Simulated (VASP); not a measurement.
# LaS (Fm-3m) in VASP: notebook, part 2 of 2

VASP 6.6.1. The steps go on from the part before.

### Step 3. Single point, PBEsol

This run uses another cell than the first one, of 25.83 Å³/atom.

INCAR

```
ALGO = Normal
EDIFF = 1E-6
ENCUT = 520
GGA = PS
ISIF = 2
ISMEAR = 1
LASPH = T
LCHARG = F
LREAL = F
LWAVE = F
NBANDS = 16
NELM = 60
PREC = Accurate
SIGMA = 0.1
```

KPOINTS

```
k-points
0
Gamma
  9 9 9
```

POSCAR

```
LaS
1.0
    0.0000000000      2.9559820829      2.9559820829
    2.9559820829      0.0000000000      2.9559820829
    2.9559820829      2.9559820829      0.0000000000
La S
1 1
Direct
    0.0000000000      0.0000000000      0.0000000000
    0.5000000000      0.5000000000      0.5000000000
```

Potentials or basis: VASP PAW PBE potentials, release 64 (La, S).

On the command line:

```console
> cat potpaw_PBE.64/La/POTCAR potpaw_PBE.64/S/POTCAR > POTCAR
> mpirun -np 1 vasp_std > vasp.out
```

OUTCAR:

```text
EDIFF = 1E-6
   ENCUT = 520
   GGA = PS
   ISIF = 2
   ISMEAR = 1
   LASPH = T
   LREAL = F
   NELM = 60
   PREC = Accurate

 ion  position               nearest neighbor table
   1  0.000  0.000  0.000-   2 2.96   2 2.96   2 2.96   2 2.96   2 2.96   2 2.96
   2  0.500  0.500  0.500-   1 2.96   1 2.96   1 2.96   1 2.96   1 2.96   1 2.96

  LATTYP: Found a face centered cubic cell.
 ALAT       =     5.9119641658

  Lattice vectors:

 A1 = (   0.0000000000,   2.9559820829,   2.9559820829)
 A2 = (   2.9559820829,   0.0000000000,   2.9559820829)
 A3 = (   2.9559820829,   2.9559820829,   0.0000000000)

Analysis of symmetry for initial positions (statically):
=====================================================================
 Subroutine PRICEL returns:
 Original cell was already a primitive cell.

 Routine SETGRP: Setting up the symmetry group for a
 face centered cubic supercell.

 Subroutine GETGRP returns: Found 48 space group operations
 (whereof 48 operations were pure point group operations)
 out of a pool of 48 trial point group operations.

The static configuration has the point symmetry O_h .

Analysis of symmetry for dynamics (positions and initial velocities):
[... 154 lines left out ...]
  ---------------------------------------------------
  free energy    TOTEN  =       -14.16748958 eV

  energy without entropy =      -14.16696301  energy(sigma->0) =      -14.16731405

 E-fermi :   8.4759     XC(G=0): -10.1108

 val. band max:        8.4252159233   @ k =   0.3333   0.1111   0.0000
 cond. band min:       8.5184732450   @ k =  -0.1111   0.1111   0.0000
 fundamental gap:      0.0932573216
 Fermi energy:         8.4759485702

 k-point     1 :       0.0000    0.0000    0.0000
  band No.  band energies     occupation
      1     -24.6292      2.00000
      2      -8.1475      2.00000
      3      -8.1475      2.00000
      4      -8.1475      2.00000
      5      -5.3243      2.00000
      6       5.2649      2.00000
[... 433 lines left out ...]
      3      -8.3914      2.00000
      4      -8.3914      2.00000
      5      -5.1428      2.00000
      6       4.6240      2.00000
[... 8 lines left out ...]
     15      10.7397      0.00000
     16      10.7397      0.00000

 [... further k-points ...]
[... 5 lines left out ...]
  --------------------------------------------------------------------------------------
  -------------------------------------------------------------------------------------
  Total       -1.4337617     -1.4337617     -1.4337617      0.0000000     -0.0000000      0.0000000
  in kB      -44.4684691    -44.4684691    -44.4684691      0.0000000     -0.0000000      0.0000000
  external PRESSURE =     -44.4684691 kB  Pullay stress =       0.0000000 kB

 VOLUME and BASIS-vectors are now :
 -----------------------------------------------------------------------------
  energy-cutoff  :      520.00
  volume of cell :       51.66
      direct lattice vectors                 reciprocal lattice vectors
     0.000000000  2.955982083  2.955982083    -0.169148522  0.169148522  0.169148522
     2.955982083  0.000000000  2.955982083     0.169148522 -0.169148522  0.169148522
     2.955982083  2.955982083  0.000000000     0.169148522  0.169148522 -0.169148522

 POSITION                                       TOTAL-FORCE (eV/Angst)
 -----------------------------------------------------------------------------------
      0.00000      0.00000      0.00000        -0.000000      0.000000      0.000000
      2.95598      2.95598      2.95598         0.000000     -0.000000     -0.000000
 -----------------------------------------------------------------------------------
    total drift:                                0.000000     -0.000000     -0.000000

  FREE ENERGIE OF THE ION-ELECTRON SYSTEM (eV)
  ---------------------------------------------------
  free  energy   TOTEN  =       -14.1674895754 eV

  energy  without entropy=      -14.1669630133  energy(sigma->0) =      -14.16731405
```

OSZICAR:

```text
N       E                     dE             d eps       ncg     rms          rms(c)
DAV:   1     0.138476624903E+03    0.13848E+03   -0.60440E+03  1144   0.139E+03
DAV:   2     0.312344317744E+01   -0.13535E+03   -0.11800E+03  1344   0.206E+02
DAV:   3    -0.135775648650E+02   -0.16701E+02   -0.16336E+02  1496   0.102E+02
DAV:   4    -0.143142349237E+02   -0.73667E+00   -0.72730E+00  2072   0.169E+01
DAV:   5    -0.143323960635E+02   -0.18161E-01   -0.18157E-01  1424   0.248E+00    0.433E+00
DAV:   6    -0.141827128275E+02    0.14968E+00   -0.41401E-01  1752   0.276E+00    0.299E+00
DAV:   7    -0.141657300517E+02    0.16983E-01   -0.85523E-02  1952   0.186E+00    0.130E+00
DAV:   8    -0.141663446170E+02   -0.61457E-03   -0.19464E-02  1744   0.119E+00    0.218E-01
DAV:   9    -0.141670712568E+02   -0.72664E-03   -0.55128E-03  2088   0.639E-01    0.112E-01
DAV:  10    -0.141673087510E+02   -0.23749E-03   -0.76057E-04  1520   0.180E-01    0.516E-02
DAV:  11    -0.141674556739E+02   -0.14692E-03   -0.64473E-04  1976   0.162E-01    0.339E-02
DAV:  12    -0.141674868747E+02   -0.31201E-04   -0.13400E-04  1696   0.744E-02    0.968E-03
DAV:  13    -0.141674885429E+02   -0.16681E-05   -0.20132E-05  2144   0.380E-02    0.865E-03
DAV:  14    -0.141674896303E+02   -0.10874E-05   -0.74981E-06  1608   0.219E-02    0.253E-03
DAV:  15    -0.141674895754E+02    0.54862E-07   -0.46018E-07   816   0.751E-03
   1 F= -.14167490E+02 E0= -.14167314E+02  d E =-.526562E-03
```

stdout:

```text
POSCAR found type information on POSCAR LaS
 POSCAR found :  2 types and       2 ions
 scaLAPACK will be used
 -----------------------------------------------------------------------------
|                                                                             |
|                                                                             |
|     You enforced a specific xc type in the INCAR file but a different       |
|     I HOPE YOU KNOW WHAT YOU ARE DOING!                                     |
|                                                                             |
 -----------------------------------------------------------------------------

 LDA part: xc-table for (Slater+PW92), standard interpolation
 POSCAR, INCAR and KPOINTS ok, starting setup
 FFT: planning ... GRIDC
 FFT: planning ... GRID_SOFT
 FFT: planning ... GRID
 WAVECAR not read
 entering main loop
```

Run time: 44 s. Hardware: 1 thread of Intel Xeon 8259CL, shared host; peak memory 0.2 GiB.

What came out:

```yaml
Free_energy: -14.1675 eV
Pressure: -4.4 GPa
Band_gap_on_the_k_mesh: zero (an odd number of electrons rules out a gap without spin polarisation)
```

Levels at points of the mesh, in eV from the Fermi level:
| k point | band 5 | band 6 | band 7 | band 8 | band 9 | band 10 | band 11 | band 12 |
| --- | --- | --- | --- | --- | --- | --- | --- | --- |
| (0.00, 0.00, 0.00) | -13.80 | -3.21 | -3.21 | -3.21 | 0.19 | 0.19 | 0.19 | 1.14 |

Caveat: the cell stands under tension; the PAW data sets were made with another functional, which shifts forces and pressure a little; spin-orbit coupling is left out, which moves the levels of the heavy elements.

### Step 4. Single point, PBEsol

This run uses another cell than the first one, of 26.58 Å³/atom.

INCAR

```
  PREC = Accurate
  ENCUT = 520
  EDIFF = 1E-6
  ISMEAR = 1
  SIGMA = 0.1
  LREAL = False
  LASPH = True
  NELM = 100
  ALGO = Normal
  ISIF = 2
  LWAVE = False
  LCHARG = False
  GGA = PS
  NBANDS = 16
```

KPOINTS

```
Automatic mesh
0
Gamma
  9 9 9
```

POSCAR

```
LaS
1.0
    0.0000000000      2.9844067312      2.9844067312
    2.9844067312      0.0000000000      2.9844067312
    2.9844067312      2.9844067312      0.0000000000
La S
1 1
Direct
    0.0000000000      0.0000000000      0.0000000000
    0.5000000000      0.5000000000      0.5000000000
```

On the command line:

```console
> cat potpaw_PBE.64/La/POTCAR potpaw_PBE.64/S/POTCAR > POTCAR
> mpirun -np 1 vasp_std > vasp.out
```

Run time: 50 s. Hardware: 1 thread of Intel Xeon 8259CL, shared host; peak memory 0.2 GiB.

The run converged. Its results:

```yaml
Free_energy: -14.1171 eV
Pressure: -6.3 GPa
Band_gap_on_the_k_mesh: zero (an odd number of electrons rules out a gap without spin polarisation)
```

Levels at points of the mesh, in eV from the Fermi level:
| k point | band 5 | band 6 | band 7 | band 8 | band 9 | band 10 | band 11 | band 12 |
| --- | --- | --- | --- | --- | --- | --- | --- | --- |
| (0.00, 0.00, 0.00) | -13.76 | -3.21 | -3.21 | -3.21 | 0.19 | 0.19 | 0.19 | 1.09 |

Caveat: the cell stands under tension; the PAW data sets were made with another functional, which shifts forces and pressure a little; spin-orbit coupling is left out, which moves the levels of the heavy elements.

### Step 5. Summary

```tsv
cell	gap on the mesh (eV)	pressure (GPa)
a = 4.139 Å, angles 60.0°, 2 atoms	none	-2.2
a = 4.180 Å, angles 60.0°, 2 atoms	none	-4.4
a = 4.221 Å, angles 60.0°, 2 atoms	none	-6.3
```

Alike in all rows: task single point; level PBEsol; potentials or basis VASP PAW PBE potentials, release 64 (La, S); no spin polarisation; k mesh 9 × 9 × 9; cutoff (eV) 520; smearing methfessel-paxton 0.1 eV.

Caveats: the PAW data sets were made with another functional, which shifts forces and pressure a little; spin-orbit coupling is left out, which moves the levels of the heavy elements; the cell stands under tension (at least some runs).

Absolute energies hang on the potentials; compare differences alone.
